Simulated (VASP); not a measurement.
# Si (I4_1/amd) in VASP: notebook, part 2 of 3

VASP 6.6.1. Earlier steps stand in the parts before.

### Step 5. Relaxation of shape and atoms at fixed volume, PBEsol (13.21 Å³/atom)

This run uses another cell than the first one, of 13.21 Å³/atom.

INCAR

```
SYSTEM = Si
PREC = Accurate ; ENCUT = 600
EDIFF = 1E-6 ; ISMEAR = 0
SIGMA = 0.05 ; LREAL = .FALSE.
LASPH = .TRUE. ; NELM = 100
ALGO = Normal ; ISIF = 4
LWAVE = .FALSE. ; LCHARG = .FALSE.
GGA = PS ; IBRION = 2
NSW = 60 ; EDIFFG = -0.01
```

KPOINTS

```
regular mesh
0
G
  20 20 20
  0 0 0
```

POSCAR

```
Si
1.0
   -2.2951528440      2.2951528440      1.2534963553
    2.2951528440     -2.2951528440      1.2534963553
    2.2951528440      2.2951528440     -1.2534963553
Si
2
Direct
    0.2500000000      0.7500000000      0.5000000000
    0.5000000000      0.5000000000      0.0000000000
```

Potentials or basis: VASP PAW PBE potentials, release 64 (Si).

The run is started by

```sh
cat potpaw_PBE.64/Si/POTCAR > POTCAR
mpirun -np 1 vasp_std > vasp.out
```

OUTCAR:

```text
SYSTEM = Si
   PREC = Accurate
   ENCUT = 600
   EDIFF = 1E-6
   ISMEAR = 0
   LREAL = .FALSE.
   LASPH = .TRUE.
   NELM = 100
   ISIF = 4
   GGA = PS
   IBRION = 2
   NSW = 60
   EDIFFG = -0.01

 ion  position               nearest neighbor table
   1  0.250  0.750  0.500-   2 2.38   2 2.38   2 2.38   2 2.38   2 2.97   2 2.97   2 2.97   2 2.97

   2  0.500  0.500  0.000-   1 2.38   1 2.38   1 2.38   1 2.38   1 2.97   1 2.97   1 2.97   1 2.97

  LATTYP: Found a body centered tetragonal cell.
 ALAT       =     4.5903056880
 C/A-ratio  =     0.5461494029

  Lattice vectors:

 A1 = (  -2.2951528440,   2.2951528440,   1.2534963553)
 A2 = (   2.2951528440,  -2.2951528440,   1.2534963553)
 A3 = (   2.2951528440,   2.2951528440,  -1.2534963553)

Analysis of symmetry for initial positions (statically):
=====================================================================
 Subroutine PRICEL returns:
 Original cell was already a primitive cell.

 Routine SETGRP: Setting up the symmetry group for a
 body centered tetragonal supercell.

 Subroutine GETGRP returns: Found 16 space group operations
 (whereof  8 operations were pure point group operations)
 out of a pool of 16 trial point group operations.

The static configuration has the point symmetry D_2d.
 The point group associated with its full space group is D_4h.

Analysis of symmetry for dynamics (positions and initial velocities):
=====================================================================
 Subroutine PRICEL returns:
 Original cell was already a primitive cell.

 Routine SETGRP: Setting up the symmetry group for a
 body centered tetragonal supercell.

 Subroutine GETGRP returns: Found 16 space group operations
 (whereof  8 operations were pure point group operations)
 out of a pool of 16 trial point group operations.

The dynamic configuration has the point symmetry D_2d.
 The point group associated with its full space group is D_4h.

 Subroutine INISYM returns: Found 16 space group operations
 (whereof  8 operations are pure point group operations),
 and found     1 'primitive' translations

----------------------------------------------------------------------------------------

                                     Primitive cell

  volume of cell :      26.4123

  direct lattice vectors                    reciprocal lattice vectors
    -2.295152844  2.295152844  1.253496355     0.000000000  0.217850415  0.398884287
     2.295152844 -2.295152844  1.253496355     0.217850415  0.000000000  0.398884287
     2.295152844  2.295152844 -1.253496355     0.217850415  0.217850415  0.000000000

  length of vectors
     3.479469251  3.479469251  3.479469251     0.454496950  0.454496950  0.308087012

[... 110 lines left out ...]
   LRPA    =     F    only Hartree local field effects (RPA)
 conjugate gradient relaxation of ions
 non-spin polarized calculation
 Gauss-broadening in eV      SIGMA  =   0.05
  energy-cutoff  :      600.00
  volume of cell :       26.41
 maximum number of plane-waves:       904
   NGX = 13   NGY = 13   NGZ = 13

--------------------------------------- Ionic step        1  -------------------------------------------

 number of electron       8.0000000 magnetization

 Free energy of the ion-electron system (eV)
  ---------------------------------------------------
  ext. energy  EPLUGINS =         0.00000000
  ---------------------------------------------------
  free energy    TOTEN  =       -10.92088310 eV

  energy without entropy =      -10.92019034  energy(sigma->0) =      -10.92053672

------------------------ aborting loop because EDIFF is reached ----------------------------------------

  FORCE on cell =-STRESS in cart. coord.  units (eV):
  Direction    XX          YY          ZZ          XY          YZ          ZX
  --------------------------------------------------------------------------------------
  -------------------------------------------------------------------------------------
  Total        3.3445413      3.3445413      3.1782193      0.0000000      0.0000000      0.0000000
  in kB      202.8807580    202.8807580    192.7916169      0.0000000      0.0000000      0.0000000
  external PRESSURE =     199.5177109 kB  Pullay stress =       0.0000000 kB

 VOLUME and BASIS-vectors are now :
 -----------------------------------------------------------------------------
  energy-cutoff  :      600.00
  volume of cell :       26.41
      direct lattice vectors                 reciprocal lattice vectors
    -2.295152844  2.295152844  1.253496355     0.000000000  0.217850415  0.398884287
     2.295152844 -2.295152844  1.253496355     0.217850415  0.000000000  0.398884287
     2.295152844  2.295152844 -1.253496355     0.217850415  0.217850415  0.000000000

 POSITION                                       TOTAL-FORCE (eV/Angst)
 -----------------------------------------------------------------------------------
      2.29515      0.00000      0.62675         0.000000     -0.000000      0.000000
      0.00000      0.00000      1.25350        -0.000000      0.000000     -0.000000
 -----------------------------------------------------------------------------------
    total drift:                                0.000000      0.000000      0.000000

  FREE ENERGIE OF THE ION-ELECTRON SYSTEM (eV)
  ---------------------------------------------------
  free  energy   TOTEN  =       -10.9208830959 eV

  energy  without entropy=      -10.9201903436  energy(sigma->0) =      -10.92053672

--------------------------------------- Ionic step        2  -------------------------------------------

 number of electron       8.0000000 magnetization

 Free energy of the ion-electron system (eV)
  ---------------------------------------------------
  ext. energy  EPLUGINS =         0.00000000
  ---------------------------------------------------
  free energy    TOTEN  =       -10.92110054 eV

  energy without entropy =      -10.92026744  energy(sigma->0) =      -10.92068399

 E-fermi :  11.0139     XC(G=0): -11.5523

 val. band max:       11.0106977537   @ k =  -0.3500  -0.4500   0.1500
 cond. band min:      11.0178287266   @ k =   0.4500   0.1000   0.0500
 fundamental gap:      0.0071309729
 Fermi energy:        11.0138533302

 k-point     1 :       0.0000    0.0000    0.0000
  band No.  band energies     occupation
      1      -4.0404      2.00000
      2       8.1301      2.00000
      3       8.1301      2.00000
      4       9.2617      2.00000
      5      11.8468      0.00000
      6      19.0543      0.00000
      7      21.0147      0.00000
      8      21.0147      0.00000
[... 243 lines left out ...]
 k-point    24 :      -0.3500    0.0500    0.0000
  band No.  band energies     occupation
      1      -1.1245      2.00000
      2       6.5561      2.00000
      3       8.0055      2.00000
      4       9.5754      2.00000
      5      12.9402      0.00000
      6      14.9653      0.00000
      7      15.7566      0.00000
      8      16.8634      0.00000

 [... further k-points ...]

------------------------ aborting loop because EDIFF is reached ----------------------------------------

  FORCE on cell =-STRESS in cart. coord.  units (eV):
  Direction    XX          YY          ZZ          XY          YZ          ZX
  --------------------------------------------------------------------------------------
  -------------------------------------------------------------------------------------
  Total        3.2848702      3.2848702      3.2730056      0.0000000      0.0000000      0.0000000
  in kB      199.2610938    199.2610938    198.5413805      0.0000000      0.0000000      0.0000000
  external PRESSURE =     199.0211893 kB  Pullay stress =       0.0000000 kB

 VOLUME and BASIS-vectors are now :
 -----------------------------------------------------------------------------
  energy-cutoff  :      600.00
  volume of cell :       26.41
      direct lattice vectors                 reciprocal lattice vectors
    -2.298226273  2.298226273  1.250145984     0.000000000  0.217559083  0.399953291
     2.298226273 -2.298226273  1.250145984     0.217559083  0.000000000  0.399953291
     2.298226273  2.298226273 -1.250145984     0.217559083  0.217559083  0.000000000

 POSITION                                       TOTAL-FORCE (eV/Angst)
 -----------------------------------------------------------------------------------
      2.29823      0.00000      0.62507        -0.000000     -0.000000     -0.000000
      0.00000      0.00000      1.25015         0.000000      0.000000      0.000000
 -----------------------------------------------------------------------------------
    total drift:                                0.000000      0.000000      0.000000

  FREE ENERGIE OF THE ION-ELECTRON SYSTEM (eV)
  ---------------------------------------------------
  free  energy   TOTEN  =       -10.9211005424 eV

  energy  without entropy=      -10.9202674407  energy(sigma->0) =      -10.92068399

 reached required accuracy - stopping structural energy minimisation
```

OSZICAR:

```text
N       E                     dE             d eps       ncg     rms          rms(c)
DAV:   1     0.560899568052E+01    0.56090E+01   -0.39192E+03 10272   0.953E+02
DAV:   2    -0.107640876287E+02   -0.16373E+02   -0.15804E+02 14512   0.839E+01
DAV:   3    -0.109644315708E+02   -0.20034E+00   -0.19747E+00 14360   0.109E+01
DAV:   4    -0.109649817698E+02   -0.55020E-03   -0.55009E-03 15896   0.527E-01
DAV:   5    -0.109649823354E+02   -0.56558E-06   -0.56380E-06 14664   0.114E-02    0.535E+00
DAV:   6    -0.109376659771E+02    0.27316E-01   -0.29913E-03 14120   0.382E-01    0.308E+00
DAV:   7    -0.109209762900E+02    0.16690E-01   -0.65815E-03 13008   0.597E-01    0.202E-01
DAV:   8    -0.109208885381E+02    0.87752E-04   -0.31793E-04 15128   0.136E-01    0.355E-02
DAV:   9    -0.109208836523E+02    0.48857E-05   -0.72573E-06 15272   0.229E-02    0.121E-02
DAV:  10    -0.109208830959E+02    0.55644E-06   -0.15805E-06  9888   0.792E-03
   1 F= -.10920883E+02 E0= -.10920537E+02  d E =-.109209E+02
       N       E                     dE             d eps       ncg     rms          rms(c)
DAV:   1    -0.109212856089E+02   -0.40196E-03   -0.11350E-02 15488   0.634E-01    0.691E-02
DAV:   2    -0.109211579155E+02    0.12769E-03   -0.24636E-04 13328   0.130E-01    0.366E-02
DAV:   3    -0.109211000616E+02    0.57854E-04   -0.15809E-04 15592   0.727E-02    0.354E-03
DAV:   4    -0.109211005424E+02   -0.48075E-06   -0.56989E-06 12208   0.213E-02
   2 F= -.10921101E+02 E0= -.10920684E+02  d E =-.217446E-03
```

CONTCAR:

```text
Si
   1.00000000000000
    -2.2982262727587286    2.2982262727587286    1.2501459839387468
     2.2982262727587286   -2.2982262727587286    1.2501459839387468
     2.2982262727587286    2.2982262727587286   -1.2501459839387468
  Si
     2
Direct
     0.2500000000000000    0.7500000000000000    0.5000000000000000
     0.5000000000000000    0.5000000000000000    0.0000000000000000

  0.00000000E+00  0.00000000E+00  0.00000000E+00
  0.00000000E+00  0.00000000E+00  0.00000000E+00
```

Run time: 4.4 min. Hardware: 1 thread of Intel Xeon 8259CL, shared host; peak memory 0.26 GiB.

What came out:

```
Free energy               : -10.9211 eV
Energy gained by relaxing : 0.1 meV/atom
Ionic steps               : 2
Pressure after relaxing   : 19.9 GPa
Band gap on the k mesh    : zero (bands 4 and 5 overlap by 7.31 eV)
```

Step by step:
```
step  energy change (eV)  largest force (eV/Å)  pressure (GPa)  volume (Å³)
   1              0.0000                0.0000           19.95        26.41
   2             -0.0002                0.0000           19.90        26.41
```

Final structure:
```
CELL_PARAMETERS angstrom
-2.29823 2.29823 1.25015
2.29823 -2.29823 1.25015
2.29823 2.29823 -1.25015
ATOMIC_POSITIONS crystal
Si 0.25000 0.75000 0.50000
Si 0.50000 0.50000 0.00000
```

Levels at points of the mesh, in eV from the Fermi level:
| k point | band 1 | band 2 | band 3 | band 4 | band 5 | band 6 | band 7 | band 8 |
| --- | --- | --- | --- | --- | --- | --- | --- | --- |
| (0.00, 0.00, 0.00) | -15.05 | -2.88 | -2.88 | -1.75 | 0.83 | 8.04 | 10.00 | 10.00 |
| (0.50, 0.00, 0.00) | -7.89 | -7.53 | -2.39 | -1.87 | -1.18 | 0.61 | 5.11 | 5.79 |
| (0.50, 0.50, 0.00) | -11.67 | -11.67 | 0.16 | 0.16 | 2.61 | 2.61 | 9.80 | 9.80 |
| (0.50, 0.50, 0.50) | -8.86 | -8.86 | -7.78 | -7.78 | 6.64 | 6.64 | 14.79 | 14.80 |

Caveat: the PAW data sets were made with another functional, which shifts forces and pressure a little.

(Part 2 of 3 ends here.)
